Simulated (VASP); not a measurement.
# GaIr (Pm-3m) in VASP: notebook

GaIr is run at these levels: PBEsol; tasks: single point, relaxation of cell and atoms.

Program: VASP 6.6.1. These are calculated values, not measurements. Logs are shortened: lines on timing, memory, paths and dates and some standing lists are left out, and cuts for length are marked.

## Step 1: The cell of the first run

The structure is cubic, space group Pm-3m (No. 221). Conventional cell: a = 3.020 Å, b = 3.020 Å, c = 3.020 Å, α = 90.00°, β = 90.00°, γ = 90.00°. Ga (site symmetry m-3m) has 8 Ir at 2.61 Å and 6 Ga at 3.02 Å within 3.4 Å. Ir (site symmetry m-3m) has 8 Ga at 2.61 Å and 6 Ir at 3.02 Å within 3.4 Å.

## Step 2: Single point, PBEsol

The input, INCAR:

```
SYSTEM = GaIr
  ALGO = Normal
  EDIFF = 1E-6
  ENCUT = 520
  GGA = PS
  ISIF = 2
  ISMEAR = 0
  LASPH = .TRUE.
  LCHARG = .FALSE.
  LREAL = .FALSE.
  LWAVE = .FALSE.
  NBANDS = 18
  NELM = 100
  PREC = Accurate
  SIGMA = 0.1
```

The input, KPOINTS:

```
k-points
0
G
  14 14 14
  0 0 0
```

The input, POSCAR:

```
GaIr
1.0
    3.0195082455      0.0000000000      0.0000000000
    0.0000000000      3.0195082455      0.0000000000
    0.0000000000      0.0000000000      3.0195082455
Ga Ir
1 1
Direct
    0.0000000000      0.0000000000      0.0000000000
    0.5000000000      0.5000000000      0.5000000000
```

Potentials or basis: VASP PAW PBE potentials, release 64 (Ga_d, Ir).

Command:

```
> cat potpaw_PBE.64/Ga_d/POTCAR potpaw_PBE.64/Ir/POTCAR > POTCAR
> mpirun -np 1 vasp_std > vasp.out
```

OUTCAR:

```text
SYSTEM = GaIr
   EDIFF = 1E-6
   ENCUT = 520
   GGA = PS
   ISIF = 2
   ISMEAR = 0
   LASPH = .TRUE.
   LREAL = .FALSE.
   NELM = 100
   PREC = Accurate

 ion  position               nearest neighbor table
   1  0.000  0.000  0.000-   2 2.61   2 2.61   2 2.61   2 2.61   2 2.61   2 2.61   2 2.61   2 2.61

   2  0.500  0.500  0.500-   1 2.61   1 2.61   1 2.61   1 2.61   1 2.61   1 2.61   1 2.61   1 2.61

  LATTYP: Found a simple cubic cell.
 ALAT       =     3.0195082455

  Lattice vectors:

 A1 = (   3.0195082455,   0.0000000000,   0.0000000000)
 A2 = (   0.0000000000,   3.0195082455,   0.0000000000)
 A3 = (   0.0000000000,   0.0000000000,   3.0195082455)

Analysis of symmetry for initial positions (statically):
=====================================================================
 Subroutine PRICEL returns:
 Original cell was already a primitive cell.

 Routine SETGRP: Setting up the symmetry group for a
 simple cubic supercell.

 Subroutine GETGRP returns: Found 48 space group operations
 (whereof 48 operations were pure point group operations)
 out of a pool of 48 trial point group operations.

The static configuration has the point symmetry O_h .

Analysis of symmetry for dynamics (positions and initial velocities):
=====================================================================
 Subroutine PRICEL returns:
 Original cell was already a primitive cell.

 Routine SETGRP: Setting up the symmetry group for a
 simple cubic supercell.

 Subroutine GETGRP returns: Found 48 space group operations
 (whereof 48 operations were pure point group operations)
 out of a pool of 48 trial point group operations.

The dynamic configuration has the point symmetry O_h .

 Subroutine INISYM returns: Found 48 space group operations
 (whereof 48 operations are pure point group operations),
 and found     1 'primitive' translations

----------------------------------------------------------------------------------------

                                     Primitive cell

  volume of cell :      27.5302

  direct lattice vectors                    reciprocal lattice vectors
     3.019508245  0.000000000  0.000000000     0.331179755  0.000000000  0.000000000
     0.000000000  3.019508245  0.000000000     0.000000000  0.331179755  0.000000000
     0.000000000  0.000000000  3.019508245     0.000000000  0.000000000  0.331179755

  length of vectors
     3.019508245  3.019508245  3.019508245     0.331179755  0.331179755  0.331179755

  position of ions in fractional coordinates (direct lattice)
[... 73 lines left out ...]
   ISPIN  =      1    spin polarized calculation?
   LNONCOLLINEAR =      F non collinear calculations
   LSORBIT =      F    spin-orbit coupling
   LASPH  =      T    aspherical Exc in radial PAW
   ENCUT  =  520.0 eV  38.22 Ry    6.18 a.u.   5.61  5.61  5.61*2*pi/ulx,y,z
   NELM   =    100;   NELMIN=  2; NELMDL= -5     # of ELM steps
   EDIFF  = 0.1E-05   stopping-criterion for ELM
   LREAL  =      F    real-space projection
   EDIFFG = 0.1E-04   stopping-criterion for IOM
   NSW    =      0    number of steps for IOM
   IBRION =     -1    ionic relax: 0-MD 1-quasi-New 2-CG
   NFREE  =      0    steps in history (QN), initial steepest desc. (CG)
   ISIF   =      2    stress and relaxation
   ISYM   =      2    0-nonsym 1-usesym 2-fastsym
   POTIM  = 0.5000    time-step for ionic-motion
   TEBEG  =    0.0;   TEEND  =   0.0 temperature during run
   PSTRESS=    0.0 pullay stress
   NELECT =      22.0000    total number of electrons
   NUPDOWN=      -1.0000    fix difference up-down
   EMIN   =  10.00;   EMAX   =-10.00  energy-range for DOS
   EFERMI =   0.00;   METHOD = LEGACY
   ISMEAR =     0;   SIGMA  =   0.10  broadening in eV -4-tet -1-fermi 0-gaus
   EFERMI_NEDOS =   21; number of points for ismear=-14 and -15
   IALGO  =     38    algorithm
   IMIX   =      4    mixing-type and parameters
     AMIX     =   0.40;   BMIX     =  1.00
     AMIX_MAG =   1.60;   BMIX_MAG =  1.00
  volume/ion in A,a.u.               =      13.77        92.89
  Fermi-wavevector in a.u.,A,eV,Ry     =   1.519193  2.870858 31.401514  2.307946
  Thomas-Fermi vector in A             =   2.628212
   LORBIT       =      0    0 simple, 1 ext, 2 COOP (PROOUT), +10 PAW based schemes
   GGA     = PS    functional components
   LHFCALC =     F    Hartree Fock is set to
   AEXX    =    0.0000 exact exchange contribution
   IVDW    =     0    specifies the selected vdW correction
   LEPSILON=     F    determine dielectric tensor
   LRPA    =     F    only Hartree local field effects (RPA)
 non-spin polarized calculation
 Gauss-broadening in eV      SIGMA  =   0.10
  energy-cutoff  :      520.00
  volume of cell :       27.53
 maximum number of plane-waves:       768
 NGX is ok and might be reduce to    24
   NGX = 11   NGY = 11   NGZ = 11

 number of electron      22.0000018 magnetization

 Free energy of the ion-electron system (eV)
  ---------------------------------------------------
  ext. energy  EPLUGINS =         0.00000000
  ---------------------------------------------------
  free energy    TOTEN  =       -13.99170686 eV

  energy without entropy =      -13.98942652  energy(sigma->0) =      -13.99056669

 E-fermi :   9.8040     XC(G=0): -13.5658

 val. band max:        9.7914828268   @ k =   0.4286   0.4286   0.0000
 cond. band min:       9.8236137091   @ k =   0.5000   0.5000   0.2143
 fundamental gap:      0.0321308823
 Fermi energy:         9.8039837232

 k-point     1 :       0.0000    0.0000    0.0000
  band No.  band energies     occupation
      1      -5.7505      2.00000
      2      -5.7505      2.00000
      3      -5.4938      2.00000
      4      -5.4938      2.00000
      5      -5.4938      2.00000
      6      -3.1286      2.00000
[... 481 lines left out ...]
      5      -5.5014      2.00000
      6      -0.0001      2.00000
[... 10 lines left out ...]
     17      24.3688      0.00000
     18      25.0990      0.00000

 [... further k-points ...]
[... 5 lines left out ...]
  --------------------------------------------------------------------------------------
  -------------------------------------------------------------------------------------
  Total        0.0947741      0.0947741      0.0947741      0.0000000      0.0000000     -0.0000000
  in kB        5.5155825      5.5155825      5.5155825      0.0000000      0.0000000     -0.0000000
  external PRESSURE =       5.5155825 kB  Pullay stress =       0.0000000 kB

 VOLUME and BASIS-vectors are now :
 -----------------------------------------------------------------------------
  energy-cutoff  :      520.00
  volume of cell :       27.53
      direct lattice vectors                 reciprocal lattice vectors
     3.019508245  0.000000000  0.000000000     0.331179755  0.000000000  0.000000000
     0.000000000  3.019508245  0.000000000     0.000000000  0.331179755  0.000000000
     0.000000000  0.000000000  3.019508245     0.000000000  0.000000000  0.331179755

 POSITION                                       TOTAL-FORCE (eV/Angst)
 -----------------------------------------------------------------------------------
      0.00000      0.00000      0.00000         0.000000      0.000000      0.000000
      1.50975      1.50975      1.50975         0.000000      0.000000      0.000000
 -----------------------------------------------------------------------------------
    total drift:                                0.000000      0.000000     -0.000000

  FREE ENERGIE OF THE ION-ELECTRON SYSTEM (eV)
  ---------------------------------------------------
  free  energy   TOTEN  =       -13.9917068577 eV

  energy  without entropy=      -13.9894265220  energy(sigma->0) =      -13.99056669
```

OSZICAR:

```text
N       E                     dE             d eps       ncg     rms          rms(c)
DAV:   1     0.129204779799E+03    0.12920E+03   -0.11159E+04  4734   0.211E+03
DAV:   2    -0.612544128644E+01   -0.13533E+03   -0.12943E+03  4360   0.366E+02
DAV:   3    -0.144470645288E+02   -0.83216E+01   -0.82377E+01  4890   0.844E+01
DAV:   4    -0.145651121167E+02   -0.11805E+00   -0.11796E+00  5036   0.991E+00
DAV:   5    -0.145677331105E+02   -0.26210E-02   -0.26208E-02  5386   0.138E+00    0.125E+01
DAV:   6    -0.140816614582E+02    0.48607E+00   -0.17172E+00  4762   0.120E+01    0.388E+00
DAV:   7    -0.140151513539E+02    0.66510E-01   -0.11408E-01  6216   0.705E+00    0.253E+00
DAV:   8    -0.139928354499E+02    0.22316E-01   -0.24478E-02  6304   0.146E+00    0.332E-01
DAV:   9    -0.139917122336E+02    0.11232E-02   -0.19116E-03  5300   0.804E-01    0.467E-02
DAV:  10    -0.139917089083E+02    0.33253E-05   -0.11051E-04  5386   0.126E-01    0.235E-02
DAV:  11    -0.139917066080E+02    0.23003E-05   -0.12878E-05  5740   0.562E-02    0.176E-03
DAV:  12    -0.139917068577E+02   -0.24971E-06   -0.34987E-07  2644   0.571E-03
   1 F= -.13991707E+02 E0= -.13990567E+02  d E =-.228034E-02
```

It took 24 s on 1 thread of Intel Xeon Platinum 8488C (Sapphire Rapids), shared host; peak memory 0.18 GiB.

What came out:

```
Free energy            : -13.9917 eV
Pressure               : 0.6 GPa
Band gap on the k mesh : zero (bands 11 and 12 overlap by 0.69 eV)
```

Levels at points of the mesh, in eV from the Fermi level:
| k point | band 7 | band 8 | band 9 | band 10 | band 11 | band 12 | band 13 | band 14 | band 15 | band 16 |
| --- | --- | --- | --- | --- | --- | --- | --- | --- | --- | --- |
| (0.00, 0.00, 0.00) | -5.19 | -5.19 | -1.48 | -1.48 | -1.48 | 3.78 | 3.78 | 3.78 | 9.21 | 12.52 |
| (0.50, 0.00, 0.00) | -8.35 | -4.86 | -3.65 | -3.65 | -1.43 | 0.22 | 8.72 | 10.88 | 10.88 | 11.02 |
| (0.50, 0.50, 0.00) | -4.93 | -3.48 | -3.48 | -2.65 | -2.65 | -0.21 | 2.79 | 3.45 | 8.31 | 12.51 |
| (0.50, 0.50, 0.50) | -6.70 | -6.70 | -1.72 | -0.11 | -0.11 | 3.43 | 3.43 | 3.43 | 6.22 | 7.18 |

Caveat: the PAW data sets were made with another functional, which shifts forces and pressure a little; spin-orbit coupling is left out, which moves the levels of the heavy elements.

## Step 3: Relaxation of cell and atoms, PBEsol

This run uses another cell than the first one, of 13.55 Å³/atom.

The input, INCAR:

```
PREC = Accurate
ENCUT = 600
EDIFF = 1E-7
ISMEAR = 0
SIGMA = 0.1
LREAL = F
LASPH = T
NELM = 100
ALGO = Fast
ISIF = 3
LWAVE = F
LCHARG = F
GGA = PS
IBRION = 2
NSW = 100
EDIFFG = -0.005
```

The input, KPOINTS:

```
regular mesh
0
Gamma
  14 14 14
```

The input, POSCAR:

```
GaIr
1.0
    3.0040000000      0.0000000000      0.0000000000
    0.0000000000      3.0040000000      0.0000000000
    0.0000000000      0.0000000000      3.0040000000
Ga Ir
1 1
Direct
    0.0000000000      0.0000000000      0.0000000000
    0.5000000000      0.5000000000      0.5000000000
```

Potentials or basis: VASP PAW PBE potentials, release 64 (Ga_d, Ir).

Command:

```
> cat potpaw_PBE.64/Ga_d/POTCAR potpaw_PBE.64/Ir/POTCAR > POTCAR
> mpirun -np 1 vasp_std > vasp.out
```

Run time: 82 s. Hardware: 1 thread of Intel Xeon Platinum 8488C (Sapphire Rapids), shared host; peak memory 0.2 GiB.

The run converged. Its results:

| Item | Value |
| --- | --- |
| Free energy | -13.9916 eV |
| Relaxed volume | 13.80 Å³/atom |
| Relaxed cell | a = 3.022 Å, b = 3.022 Å, c = 3.022 Å, α = 90.00°, β = 90.00°, γ = 90.00° |
| Space group after relaxing (to 0.1 Å) | Pm-3m (No. 221) |
| Energy gained by relaxing | 3.4 meV/atom |
| Ionic steps | 3 |
| Pressure after relaxing | 0.0 GPa |
| Band gap on the k mesh | zero (bands 11 and 12 overlap by 0.69 eV) |

Step by step:
| step | energy change (eV) | largest force (eV/Å) | pressure (GPa) | volume (Å³) |
| --- | --- | --- | --- | --- |
| 1 | 0.0000 | 0.0000 | 4.51 | 27.11 |
| 2 | 0.0211 | 0.0000 | -8.29 | 28.63 |
| 3 | -0.0068 | 0.0000 | -0.01 | 27.60 |

Final structure:
```xyz
2
Lattice="3.0221 0.0000 0.0000 0.0000 3.0221 0.0000 0.0000 0.0000 3.0221" Properties=species:S:1:pos:R:3 pbc="T T T"
Ga    0.0000    0.0000    0.0000
Ir    1.5110    1.5110    1.5110
```

Levels at points of the mesh, in eV from the Fermi level:
```tsv
k point	band 7	band 8	band 9	band 10	band 11	band 12	band 13	band 14	band 15
(0.00, 0.00, 0.00)	-5.17	-5.17	-1.47	-1.47	-1.47	3.78	3.78	3.78	9.17
(0.50, 0.00, 0.00)	-8.33	-4.84	-3.64	-3.64	-1.42	0.22	8.72	10.87	11.00
(0.50, 0.50, 0.00)	-4.92	-3.46	-3.46	-2.64	-2.64	-0.21	2.78	3.44	8.30
(0.50, 0.50, 0.50)	-6.68	-6.68	-1.72	-0.11	-0.11	3.43	3.43	3.43	6.20
```

Caveat: the PAW data sets were made with another functional, which shifts forces and pressure a little; spin-orbit coupling is left out, which moves the levels of the heavy elements.

The gap in the log of VASP goes by the Fermi energy; the results here count the filled bands.